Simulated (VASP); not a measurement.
# NaCl in VASP: further runs, part 2 of 2

VASP 6.6.1.

## Step 4: Single point, PBE

File INCAR:

```
SYSTEM = NaCl
PREC     = Accurate       ! precision mode
ENCUT    = 520            ! plane-wave cutoff, eV
EDIFF    = 1E-6           ! SCF threshold, eV
ISMEAR   = -1             ! smearing method
SIGMA    = 0.05           ! smearing width, eV
LREAL    = Auto         
LASPH    = .True.         ! aspherical terms in the spheres
NELM     = 100            ! most SCF steps
ALGO     = Normal         ! electronic algorithm
ISIF     = 2              ! what is computed and relaxed
LWAVE    = .False.        ! write WAVECAR
LCHARG   = .False.        ! write CHGCAR
GGA      = PE             ! functional
NBANDS   = 102            ! bands
```

File KPOINTS:

```
regular mesh
0
Gamma
  1 2 1
  0 0 0
```

File POSCAR:

```
NaCl
1.0
    7.9573550000      0.0000000000      0.0000000000
    0.0000000000      5.6267000000      0.0000000000
    0.0000000000      0.0000000000     22.9466940000
Na Cl
12 12
Direct
    0.0000000000      0.0000000000      0.0435792624
    0.7960685429      0.4850978371      0.1292212290
    0.2816765119      0.5065313594      0.1263144922
    0.5000028276      0.0000000000      0.0435792624
    0.5355925430      0.0168660138      0.2363652036
    0.2828829429      0.5750617591      0.3133218232
    0.7321151312      0.6340661489      0.2896364940
    0.0846889450      0.0287735262      0.2219143202
    0.0532463363      0.2208576963      0.4119547679
    0.7747172270      0.6949010966      0.4843355649
    0.2974229502      0.6293742336      0.4879177802
    0.5320612188      0.1302717401      0.4305979763
    0.2297622765     -0.0702010059      0.1273865420
    0.5000028276      0.4999911138      0.0435792624
    0.0000000000      0.4999911138      0.0435792624
    0.7460896240     -0.0868182061      0.1182305390
    0.7733474251      0.0924876037      0.3082884184
   -0.0116118987      0.4608207297      0.2135993969
    0.4995001480      0.5294044467      0.2172556971
    0.3839592427      0.1495725736      0.3275330207
    0.2912022902      0.0612259406      0.5182053676
    0.5536010395      0.6220697745      0.4152624339
    0.0582354312      0.6354168518      0.4043022494
    0.8139890705      0.2146018092      0.4994401372
```

Potentials or basis: VASP PAW PBE potentials, release 64 (Na_pv, Cl).

Run with:

```console
> cat potpaw_PBE.64/Na_pv/POTCAR potpaw_PBE.64/Cl/POTCAR > POTCAR
> mpirun -np 1 vasp_std > vasp.out
```

OUTCAR:

```text
SYSTEM = NaCl
   PREC = Accurate
   ENCUT = 520
   EDIFF = 1E-6
   ISMEAR = -1
   LREAL = Auto
   LASPH = .True.
   NELM = 100
   ISIF = 2
   GGA = PE

 ion  position               nearest neighbor table
   1  0.000  0.000  0.044-  13 2.68  16 2.69
   2  0.796  0.485  0.129-  16 2.45  18 2.47  15 2.55
   3  0.282  0.507  0.126-  13 2.42  14 2.57  19 2.72
   4  0.500  0.000  0.044-  16 2.65
   5  0.536  0.017  0.236-  20 2.53  17 2.55
   6  0.283  0.575  0.313-  20 2.55
   7  0.732  0.634  0.290-  19 2.56  17 2.64
   8  0.085  0.029  0.222-  13 2.52  18 2.56
   9  0.053  0.221  0.412-  23 2.34
  10  0.775  0.695  0.484-  22 2.40
  11  0.297  0.629  0.488-  21 2.53  22 2.63  23 2.70
  12  0.532  0.130  0.431-  20 2.64
  13  0.230  0.930  0.127-   3 2.42   8 2.52   1 2.68
  14  0.500  0.500  0.044-   3 2.57
  15  0.000  0.500  0.044-   2 2.55
  16  0.746  0.913  0.118-   2 2.45   4 2.65   1 2.69
  17  0.773  0.092  0.308-   5 2.55   7 2.64
  18  0.988  0.461  0.214-   2 2.47   8 2.56
  19  0.500  0.529  0.217-   7 2.56   3 2.72
  20  0.384  0.150  0.328-   5 2.53   6 2.55  12 2.64
  21  0.291  0.061  0.518-  11 2.53
  22  0.554  0.622  0.415-  10 2.40  11 2.63
  23  0.058  0.635  0.404-   9 2.34  11 2.70
  24  0.814  0.215  0.499-

  LATTYP: Found a simple orthorhombic cell.
 ALAT       =     5.6267000000
 B/A-ratio  =     1.4142134821
 C/A-ratio  =     4.0781797501

  Lattice vectors:

 A1 = (   0.0000000000,  -5.6267000000,   0.0000000000)
 A2 = (   7.9573550000,   0.0000000000,   0.0000000000)
 A3 = (   0.0000000000,   0.0000000000,  22.9466940000)

Analysis of symmetry for initial positions (statically):
=====================================================================
 Subroutine PRICEL returns:
 Original cell was already a primitive cell.

 Routine SETGRP: Setting up the symmetry group for a
 simple orthorhombic supercell.

 Subroutine GETGRP returns: Found  1 space group operations
 (whereof  1 operations were pure point group operations)
 out of a pool of  8 trial point group operations.

The static configuration has the point symmetry C_1 .

Analysis of symmetry for dynamics (positions and initial velocities):
=====================================================================
 Subroutine PRICEL returns:
 Original cell was already a primitive cell.

 Routine SETGRP: Setting up the symmetry group for a
 simple orthorhombic supercell.

 Subroutine GETGRP returns: Found  1 space group operations
 (whereof  1 operations were pure point group operations)
 out of a pool of  8 trial point group operations.

The dynamic configuration has the point symmetry C_1 .

 Subroutine INISYM returns: Found  1 space group operations
 (whereof  1 operations are pure point group operations),
 and found     1 'primitive' translations

----------------------------------------------------------------------------------------

                                     Primitive cell

  volume of cell :    1027.4072

  direct lattice vectors                    reciprocal lattice vectors
[... 89 lines left out ...]
  0.000000  0.500000  0.000000      1.000000
   k-points           NKPTS =      2   k-points in BZ     NKDIM =      2   number of bands    NBANDS=    102
   number of dos      NEDOS =    301   number of ions     NIONS =     24
   total plane-waves  NPLWV = 453600
   dimension x,y,z NGX =    60 NGY =   42 NGZ =  180
   dimension x,y,z NGXF=   120 NGYF=   84 NGZF=  360
   ions per type =              12  12
   NGX,Y,Z   is equivalent  to a cutoff of  12.54, 12.41, 13.04 a.u.
   NGXF,Y,Z  is equivalent  to a cutoff of  25.07, 24.82, 26.08 a.u.
 SYSTEM =  NaCl
   PREC   = accura    normal or accurate (medium, high low for compatibility)
   ISTART =      0    job   : 0-new  1-cont  2-samecut
   ICHARG =      2    charge: 1-file 2-atom 10-const
   ISPIN  =      1    spin polarized calculation?
   LNONCOLLINEAR =      F non collinear calculations
   LSORBIT =      F    spin-orbit coupling
   LASPH  =      T    aspherical Exc in radial PAW
   ENCUT  =  520.0 eV  38.22 Ry    6.18 a.u.  14.80 10.46 42.67*2*pi/ulx,y,z
   NELM   =    100;   NELMIN=  2; NELMDL= -5     # of ELM steps
   EDIFF  = 0.1E-05   stopping-criterion for ELM
   LREAL  =      T    real-space projection
   EDIFFG = 0.1E-04   stopping-criterion for IOM
   NSW    =      0    number of steps for IOM
   IBRION =     -1    ionic relax: 0-MD 1-quasi-New 2-CG
   NFREE  =      0    steps in history (QN), initial steepest desc. (CG)
   ISIF   =      2    stress and relaxation
   ISYM   =      2    0-nonsym 1-usesym 2-fastsym
   POTIM  = 0.5000    time-step for ionic-motion
   TEBEG  =    0.0;   TEEND  =   0.0 temperature during run
   PSTRESS=    0.0 pullay stress
   NELECT =     168.0000    total number of electrons
   NUPDOWN=      -1.0000    fix difference up-down
   EMIN   =  10.00;   EMAX   =-10.00  energy-range for DOS
   EFERMI =   0.00;   METHOD = LEGACY
   ISMEAR =    -1;   SIGMA  =   0.05  broadening in eV -4-tet -1-fermi 0-gaus
   EFERMI_NEDOS =   21; number of points for ismear=-14 and -15
   IALGO  =     38    algorithm
   IMIX   =      4    mixing-type and parameters
     AMIX     =   0.40;   BMIX     =  1.00
     AMIX_MAG =   1.60;   BMIX_MAG =  1.00
  volume/ion in A,a.u.               =      42.81       288.89
  Fermi-wavevector in a.u.,A,eV,Ry     =   0.895221  1.691723 10.903996  0.801421
  Thomas-Fermi vector in A             =   2.017526
   LORBIT       =      0    0 simple, 1 ext, 2 COOP (PROOUT), +10 PAW based schemes
   GGA     = PE    functional components
   LHFCALC =     F    Hartree Fock is set to
   AEXX    =    0.0000 exact exchange contribution
   IVDW    =     0    specifies the selected vdW correction
   LEPSILON=     F    determine dielectric tensor
   LRPA    =     F    only Hartree local field effects (RPA)
 non-spin polarized calculation
  energy-cutoff  :      520.00
  volume of cell :     1027.41
 maximum number of plane-waves:     27632
 NGX is ok and might be reduce to    60
   NGX = 29   NGY = 21   NGZ = 85

 number of electron     167.9999996 magnetization

 Free energy of the ion-electron system (eV)
  ---------------------------------------------------
  ext. energy  EPLUGINS =         0.00000000
  ---------------------------------------------------
  free energy    TOTEN  =       -75.45604059 eV

  energy without entropy =      -75.45604059  energy(sigma->0) =      -75.45604059

 E-fermi :  -1.4728     XC(G=0):  -4.8179

 val. band max:       -2.6856262391   @ k =   0.0000   0.0000   0.0000
 cond. band min:       0.7542060584   @ k =   0.0000   0.0000   0.0000
 fundamental gap:      3.4398322976
 Fermi energy:        -1.4727823308

 k-point     1 :       0.0000    0.0000    0.0000
  band No.  band energies     occupation
      1     -25.5040      2.00000
      2     -25.4960      2.00000
      3     -25.4507      2.00000
      4     -25.4199      2.00000
      5     -25.3997      2.00000
      6     -25.3565      2.00000
[... 88 lines left out ...]
     95       3.8479      0.00000
     96       4.0480      0.00000

 k-point     2 :       0.0000    0.5000    0.0000
  band No.  band energies     occupation
      1     -25.5048      2.00000
      2     -25.4961      2.00000
      3     -25.4510      2.00000
      4     -25.4197      2.00000
      5     -25.4003      2.00000
      6     -25.3569      2.00000
[... 88 lines left out ...]
     95       3.8680      0.00000
     96       4.0310      0.00000
 [bands above 96 left out]

------------------------ aborting loop because EDIFF is reached ----------------------------------------

  FORCE on cell =-STRESS in cart. coord.  units (eV):
  Direction    XX          YY          ZZ          XY          YZ          ZX
  --------------------------------------------------------------------------------------
  -------------------------------------------------------------------------------------
  Total       13.5711720      4.6399337      3.0012525     -1.5166049     -2.5269402      1.1971937
  in kB       21.1633941      7.2356865      4.6802656     -2.3650505     -3.9406052      1.8669487
  external PRESSURE =      11.0264487 kB  Pullay stress =       0.0000000 kB

 VOLUME and BASIS-vectors are now :
 -----------------------------------------------------------------------------
  energy-cutoff  :      520.00
  volume of cell :     1027.41
      direct lattice vectors                 reciprocal lattice vectors
     7.957355000  0.000000000  0.000000000     0.125669899  0.000000000  0.000000000
     0.000000000  5.626700000  0.000000000     0.000000000  0.177724066  0.000000000
     0.000000000  0.000000000 22.946694000     0.000000000  0.000000000  0.043579262

 POSITION                                       TOTAL-FORCE (eV/Angst)
 -----------------------------------------------------------------------------------
      0.00000      0.00000      1.00000        -0.101025     -0.020806      0.058283
      6.33460      2.72950      2.96520        -0.709353     -0.642571     -0.484680
      2.24140      2.85010      2.89850        -0.286436     -0.862792     -0.171945
      3.97870      0.00000      1.00000        -0.040627     -0.029512      0.147783
      4.26190      0.09490      5.42380         0.066088      0.266592     -1.006191
      2.25100      3.23570      7.18970        -0.028978      0.275122      0.084601
[... 16 lines left out ...]
      0.46340      3.57530      9.27740         0.059273      1.352958     -0.321294
      6.47720      1.20750     11.46050        -0.093983     -0.288015     -0.174144
 -----------------------------------------------------------------------------------
    total drift:                               -0.000661      0.002678      0.005555

  FREE ENERGIE OF THE ION-ELECTRON SYSTEM (eV)
  ---------------------------------------------------
  free  energy   TOTEN  =       -75.4560405855 eV

  energy  without entropy=      -75.4560405855  energy(sigma->0) =      -75.45604059
```

Wall time 6.9 min (1 thread of Intel Xeon Platinum 8375C at 2.90GHz (Ice Lake), shared host); peak memory 0.88 GiB.

Results:

```yaml
Free_energy: -75.4560 eV
Largest_force: 1.733 eV/Å
Band_gap_on_the_k_mesh: 3.44 eV, direct
```

Forces in eV/Å, atoms in the order of the input:
```
Na  -0.101 -0.021  0.058
Na  -0.709 -0.643 -0.485
Na  -0.286 -0.863 -0.172
Na  -0.041 -0.030  0.148
Na   0.066  0.267 -1.006
Na  -0.029  0.275  0.085
Na   0.593 -0.584  0.559
Na  -0.580 -0.172  0.279
Na  -0.198 -1.702  0.265
Na   0.919  0.151  0.607
Na  -0.155 -0.316  0.239
Na   0.203 -0.004  0.145
Cl   0.413  1.330 -0.039
Cl   0.126 -0.370 -0.282
Cl   0.407 -0.368 -0.430
Cl  -0.111  1.377  0.359
Cl   1.029 -0.189  0.154
Cl   0.778  0.596  0.759
Cl  -0.244  0.180  0.043
Cl  -1.483 -0.575  0.275
Cl   0.096  0.546 -0.356
Cl  -0.659  0.048 -0.712
Cl   0.059  1.353 -0.321
Cl  -0.094 -0.288 -0.174
```

Caveat: the k points lie up to 0.79 Å⁻¹ apart.
